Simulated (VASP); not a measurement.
# TiPd (P4/mmm) in VASP: further runs

TiPd is run at these levels: PBEsol; tasks: single point.

Program: VASP 6.6.1. These are calculated values, not measurements. Logs are shortened: lines on timing, memory, paths and dates and some standing lists are left out, and cuts for length are marked.

### Step 1. The cell of the first run

The structure is tetragonal, space group P4/mmm (No. 123). Conventional cell: a = 3.085 Å, b = 3.085 Å, c = 3.180 Å, α = 90.00°, β = 90.00°, γ = 90.00°. Ti (site symmetry 4/mmm) has 8 Pd at 2.70 Å and 6 Ti at 3.08 to 3.18 Å within 3.6 Å. Within 3.6 Å of Pd (site symmetry 4/mmm) lie 8 Ti at 2.70 Å and 6 Pd at 3.08 to 3.18 Å.

### Step 2. Single point, PBEsol (strain -0.030 along x and y, +0.000 along z)

Input file INCAR:

```
  PREC = Accurate
  ENCUT = 520
  EDIFF = 1E-7
  ISMEAR = 0
  SIGMA = 0.15
  LREAL = False
  LASPH = True
  NELM = 100
  ALGO = Fast
  ISIF = 2
  LWAVE = False
  LCHARG = False
  GGA = PS
  NBANDS = 18
```

Input file KPOINTS:

```
regular mesh
0
Gamma
  16 16 16
```

Input file POSCAR:

```
TiPd
1.0
    3.0846000000      0.0000000000      0.0000000000
    0.0000000000      3.0846000000      0.0000000000
    0.0000000000      0.0000000000      3.1800000000
Ti Pd
1 1
Direct
    0.5000000000      0.5000000000      0.5000000000
    0.0000000000      0.0000000000      0.0000000000
```

Potentials or basis: VASP PAW PBE potentials, release 64 (Ti_sv, Pd).

Run with:

```sh
cat potpaw_PBE.64/Ti_sv/POTCAR potpaw_PBE.64/Pd/POTCAR > POTCAR
mpirun -np 1 vasp_std > vasp.out
```

OUTCAR:

```text
PREC = Accurate
   ENCUT = 520
   EDIFF = 1E-7
   ISMEAR = 0
   LREAL = False
   LASPH = True
   NELM = 100
   ISIF = 2
   GGA = PS

 ion  position               nearest neighbor table
   1  0.500  0.500  0.500-   2 2.70   2 2.70   2 2.70   2 2.70   2 2.70   2 2.70   2 2.70   2 2.70

   2  0.000  0.000  0.000-   1 2.70   1 2.70   1 2.70   1 2.70   1 2.70   1 2.70   1 2.70   1 2.70

  LATTYP: Found a simple tetragonal cell.
 ALAT       =     3.0846000000
 C/A-ratio  =     1.0309278351

  Lattice vectors:

 A1 = (   3.0846000000,   0.0000000000,   0.0000000000)
 A2 = (   0.0000000000,   3.0846000000,   0.0000000000)
 A3 = (   0.0000000000,   0.0000000000,   3.1800000000)

Analysis of symmetry for initial positions (statically):
=====================================================================
 Subroutine PRICEL returns:
 Original cell was already a primitive cell.

 Routine SETGRP: Setting up the symmetry group for a
 simple tetragonal supercell.

 Subroutine GETGRP returns: Found 16 space group operations
 (whereof 16 operations were pure point group operations)
 out of a pool of 16 trial point group operations.

The static configuration has the point symmetry D_4h.

Analysis of symmetry for dynamics (positions and initial velocities):
=====================================================================
 Subroutine PRICEL returns:
 Original cell was already a primitive cell.

 Routine SETGRP: Setting up the symmetry group for a
 simple tetragonal supercell.

 Subroutine GETGRP returns: Found 16 space group operations
 (whereof 16 operations were pure point group operations)
 out of a pool of 16 trial point group operations.

The dynamic configuration has the point symmetry D_4h.

 Subroutine INISYM returns: Found 16 space group operations
 (whereof 16 operations are pure point group operations),
 and found     1 'primitive' translations

----------------------------------------------------------------------------------------

                                     Primitive cell

  volume of cell :      30.2569

  direct lattice vectors                    reciprocal lattice vectors
     3.084600000  0.000000000  0.000000000     0.324191143  0.000000000  0.000000000
     0.000000000  3.084600000  0.000000000     0.000000000  0.324191143  0.000000000
     0.000000000  0.000000000  3.180000000     0.000000000  0.000000000  0.314465409

  length of vectors
[... 74 lines left out ...]
   ISTART =      0    job   : 0-new  1-cont  2-samecut
   ICHARG =      2    charge: 1-file 2-atom 10-const
   ISPIN  =      1    spin polarized calculation?
   LNONCOLLINEAR =      F non collinear calculations
   LSORBIT =      F    spin-orbit coupling
   LASPH  =      T    aspherical Exc in radial PAW
   ENCUT  =  520.0 eV  38.22 Ry    6.18 a.u.   5.74  5.74  5.91*2*pi/ulx,y,z
   NELM   =    100;   NELMIN=  2; NELMDL= -5     # of ELM steps
   EDIFF  = 0.1E-06   stopping-criterion for ELM
   LREAL  =      F    real-space projection
   EDIFFG = 0.1E-05   stopping-criterion for IOM
   NSW    =      0    number of steps for IOM
   IBRION =     -1    ionic relax: 0-MD 1-quasi-New 2-CG
   NFREE  =      0    steps in history (QN), initial steepest desc. (CG)
   ISIF   =      2    stress and relaxation
   ISYM   =      2    0-nonsym 1-usesym 2-fastsym
   POTIM  = 0.5000    time-step for ionic-motion
   TEBEG  =    0.0;   TEEND  =   0.0 temperature during run
   PSTRESS=    0.0 pullay stress
   NELECT =      22.0000    total number of electrons
   NUPDOWN=      -1.0000    fix difference up-down
   EMIN   =  10.00;   EMAX   =-10.00  energy-range for DOS
   EFERMI =   0.00;   METHOD = LEGACY
   ISMEAR =     0;   SIGMA  =   0.15  broadening in eV -4-tet -1-fermi 0-gaus
   EFERMI_NEDOS =   21; number of points for ismear=-14 and -15
   IALGO  =     68    algorithm
   IMIX   =      4    mixing-type and parameters
     AMIX     =   0.40;   BMIX     =  1.00
     AMIX_MAG =   1.60;   BMIX_MAG =  1.00
  volume/ion in A,a.u.               =      15.13       102.09
  Fermi-wavevector in a.u.,A,eV,Ry     =   1.472112  2.781888 29.485363  2.167113
  Thomas-Fermi vector in A             =   2.587166
   LORBIT       =      0    0 simple, 1 ext, 2 COOP (PROOUT), +10 PAW based schemes
   GGA     = PS    functional components
   LHFCALC =     F    Hartree Fock is set to
   AEXX    =    0.0000 exact exchange contribution
   IVDW    =     0    specifies the selected vdW correction
   LEPSILON=     F    determine dielectric tensor
   LRPA    =     F    only Hartree local field effects (RPA)
 non-spin polarized calculation
 RMM-DIIS sequential band-by-band and
 Gauss-broadening in eV      SIGMA  =   0.15
  energy-cutoff  :      520.00
  volume of cell :       30.26
 maximum number of plane-waves:       844
 NGX is ok and might be reduce to    24
   NGX = 11   NGY = 11   NGZ = 11

 number of electron      22.0000001 magnetization

 Free energy of the ion-electron system (eV)
  ---------------------------------------------------
  ext. energy  EPLUGINS =         0.00000000
  ---------------------------------------------------
  free energy    TOTEN  =       -15.27084165 eV

  energy without entropy =      -15.23634071  energy(sigma->0) =      -15.25359118

 E-fermi :  10.3589     XC(G=0): -12.7845

 val. band max:       10.3579908058   @ k =   0.3750   0.2500   0.1250
 cond. band min:      10.3682962360   @ k =   0.3750   0.1875   0.1250
 fundamental gap:      0.0103054302
 Fermi energy:        10.3589023973

 k-point     1 :       0.0000    0.0000    0.0000
  band No.  band energies     occupation
      1     -46.8538      2.00000
      2     -23.1294      2.00000
      3     -23.0821      2.00000
      4     -23.0821      2.00000
      5       2.7073      2.00000
      6       4.8230      2.00000
[... 481 lines left out ...]
      5       5.3855      2.00000
      6       5.9463      2.00000
[... 10 lines left out ...]
     17      23.2082      0.00000
     18      24.0644      0.00000

 [... further k-points ...]
[... 5 lines left out ...]
  --------------------------------------------------------------------------------------
  -------------------------------------------------------------------------------------
  Total        0.3974296      0.3974296      0.6702003      0.0000000      0.0000000      0.0000000
  in kB       21.0448570     21.0448570     35.4887226      0.0000000      0.0000000      0.0000000
  external PRESSURE =      25.8594788 kB  Pullay stress =       0.0000000 kB

 VOLUME and BASIS-vectors are now :
 -----------------------------------------------------------------------------
  energy-cutoff  :      520.00
  volume of cell :       30.26
      direct lattice vectors                 reciprocal lattice vectors
     3.084600000  0.000000000  0.000000000     0.324191143  0.000000000  0.000000000
     0.000000000  3.084600000  0.000000000     0.000000000  0.324191143  0.000000000
     0.000000000  0.000000000  3.180000000     0.000000000  0.000000000  0.314465409

 POSITION                                       TOTAL-FORCE (eV/Angst)
 -----------------------------------------------------------------------------------
      1.54230      1.54230      1.59000         0.000000      0.000000      0.000000
      0.00000      0.00000      0.00000         0.000000      0.000000      0.000000
 -----------------------------------------------------------------------------------
    total drift:                                0.000000      0.000000     -0.000000

  FREE ENERGIE OF THE ION-ELECTRON SYSTEM (eV)
  ---------------------------------------------------
  free  energy   TOTEN  =       -15.2708416495 eV

  energy  without entropy=      -15.2363407057  energy(sigma->0) =      -15.25359118
```

It took 3 min on 1 thread of Intel Xeon Platinum 8559C (Emerald Rapids), shared host; peak memory 0.34 GiB.

What came out:

```
Free energy            : -15.2708 eV
Pressure               : 2.6 GPa
Band gap on the k mesh : zero (band 11 reaches 10.99 eV, above the bottom of band 12 at 8.55 eV)
```

Caveat: the cell differs from its parent crystal (strain -0.030 along x and y, +0.000 along z); the PAW data sets were made with another functional, which shifts forces and pressure a little.

### Step 3. Single point, PBEsol (strain -0.030 along x and y, +0.030 along z)

Input file INCAR:

```
  ALGO = Fast
  EDIFF = 1E-6
  ENCUT = 520
  GGA = PS
  ISIF = 2
  ISMEAR = 0
  LASPH = T
  LCHARG = F
  LREAL = F
  LWAVE = F
  NBANDS = 18
  NELM = 80
  PREC = Accurate
  SIGMA = 0.15
```

Input file KPOINTS:

```
k-points
0
Gamma
  16 16 16
```

Changes to POSCAR since step 2:

```diff
@@ -4,3 +4,3 @@
     0.0000000000      3.0846000000      0.0000000000
-    0.0000000000      0.0000000000      3.1800000000
+    0.0000000000      0.0000000000      3.2754000000
 Ti Pd
```

Potentials or basis: VASP PAW PBE potentials, release 64 (Ti_sv, Pd).

Run with:

```sh
cat potpaw_PBE.64/Ti_sv/POTCAR potpaw_PBE.64/Pd/POTCAR > POTCAR
mpirun -np 1 vasp_std > vasp.out
```

Wall time 2.3 min (1 thread of Intel Xeon Platinum 8559C (Emerald Rapids), shared host); peak memory 0.34 GiB.

Results (log left out):

```yaml
Free_energy: -15.2774 eV
Pressure: -2.6 GPa
Band_gap_on_the_k_mesh: zero (band 11 reaches 10.69 eV, above the bottom of band 12 at 8.24 eV)
```

Stress tensor (GPa, compression positive):
```
-3.27  0.00  0.00
 0.00 -3.27  0.00
 0.00  0.00 -1.30
```

Levels at points of the mesh, in eV from the Fermi level:
```tsv
k point	band 8	band 9	band 10	band 11	band 12	band 13	band 14	band 15
(0.00, 0.00, 0.00)	-3.18	-3.18	-2.89	0.27	0.64	2.23	2.23	2.25
(0.50, 0.00, 0.00)	-3.47	-3.35	-2.73	-0.85	-0.28	0.07	0.51	1.55
(0.50, 0.50, 0.00)	-4.33	-1.82	-0.43	0.77	0.77	1.26	2.26	2.26
(0.00, 0.00, 0.50)	-3.28	-3.28	-2.58	-1.05	-1.00	0.57	0.57	1.74
(0.50, 0.00, 0.50)	-3.90	-2.11	-0.81	0.31	0.38	0.72	2.21	2.31
(0.50, 0.50, 0.50)	-2.05	-1.88	-1.79	-1.68	-1.68	2.28	2.58	6.99
```

Caveat: the cell differs from its parent crystal (strain -0.030 along x and y, +0.030 along z); the PAW data sets were made with another functional, which shifts forces and pressure a little.

### Step 4. Single point, PBEsol (strain +0.030 along x and y, -0.030 along z)

Input file INCAR:

```
  PREC = Accurate
  ENCUT = 520
  EDIFF = 1E-6
  ISMEAR = 0
  SIGMA = 0.15
  LREAL = False
  LASPH = True
  NELM = 100
  ALGO = Fast
  ISIF = 2
  LWAVE = False
  LCHARG = False
  GGA = PS
  NBANDS = 18
```

Input file KPOINTS:

```
regular mesh
0
Gamma
  16 16 16
```

Input file POSCAR:

```
TiPd
1.0
    3.2754000000      0.0000000000      0.0000000000
    0.0000000000      3.2754000000      0.0000000000
    0.0000000000      0.0000000000      3.0846000000
Ti Pd
1 1
Direct
    0.5000000000      0.5000000000      0.5000000000
    0.0000000000      0.0000000000      0.0000000000
```

Run with:

```sh
cat potpaw_PBE.64/Ti_sv/POTCAR potpaw_PBE.64/Pd/POTCAR > POTCAR
mpirun -np 1 vasp_std > vasp.out
```

Run time: 2.5 min. Hardware: 1 thread of Intel Xeon Platinum 8559C (Emerald Rapids), shared host; peak memory 0.35 GiB.

Results (log left out):

```
Free energy            : -15.1964 eV
Pressure               : -10.9 GPa
Band gap on the k mesh : zero (band 11 reaches 9.67 eV, above the bottom of band 12 at 7.62 eV)
```

Stress tensor (GPa, compression positive):
```
-10.31   0.00   0.00
  0.00 -10.31   0.00
  0.00   0.00 -12.01
```

Levels at points of the mesh, in eV from the Fermi level:
| k point | band 8 | band 9 | band 10 | band 11 | band 12 | band 13 | band 14 | band 15 |
| --- | --- | --- | --- | --- | --- | --- | --- | --- |
| (0.00, 0.00, 0.00) | -3.08 | -2.79 | -2.79 | 0.24 | 0.60 | 2.03 | 2.07 | 2.07 |
| (0.50, 0.00, 0.00) | -3.25 | -3.00 | -2.47 | -0.84 | -0.81 | 0.25 | 0.68 | 1.57 |
| (0.50, 0.50, 0.00) | -3.52 | -2.00 | -1.01 | 0.20 | 0.20 | 0.52 | 2.02 | 2.10 |
| (0.00, 0.00, 0.50) | -3.33 | -3.19 | -2.62 | -0.68 | -0.08 | 0.20 | 0.20 | 1.36 |
| (0.50, 0.00, 0.50) | -3.86 | -1.85 | -0.51 | 0.58 | 0.65 | 0.97 | 2.00 | 2.09 |
| (0.50, 0.50, 0.50) | -1.93 | -1.72 | -1.65 | -1.65 | -1.47 | 2.10 | 2.37 | 6.57 |

Caveat: the cell differs from its parent crystal (strain +0.030 along x and y, -0.030 along z); the PAW data sets were made with another functional, which shifts forces and pressure a little.

### Step 5. Summary

| cell | further INCAR settings | gap on the mesh (eV) | pressure (GPa) |
| --- | --- | --- | --- |
| a = 3.085, b = 3.085, c = 3.180 Å, 2 atoms | ALGO = Fast; EDIFF = 1e-07; NBANDS = 18 | none | 2.6 |
| a = 3.085, b = 3.085, c = 3.275 Å, 2 atoms | ALGO = Fast; EDIFF = 1e-06; NBANDS = 18 | none | -2.6 |
| a = 3.275, b = 3.275, c = 3.085 Å, 2 atoms | ALGO = Fast; EDIFF = 1e-06; NBANDS = 18 | none | -10.9 |

Alike in all rows: task single point; level PBEsol; potentials or basis VASP PAW PBE potentials, release 64 (Ti_sv, Pd); no spin polarisation; k mesh 16 × 16 × 16; cutoff (eV) 520; smearing gaussian 0.15 eV.

Caveats: the PAW data sets were made with another functional, which shifts forces and pressure a little.

Absolute energies hang on the potentials; compare differences alone.
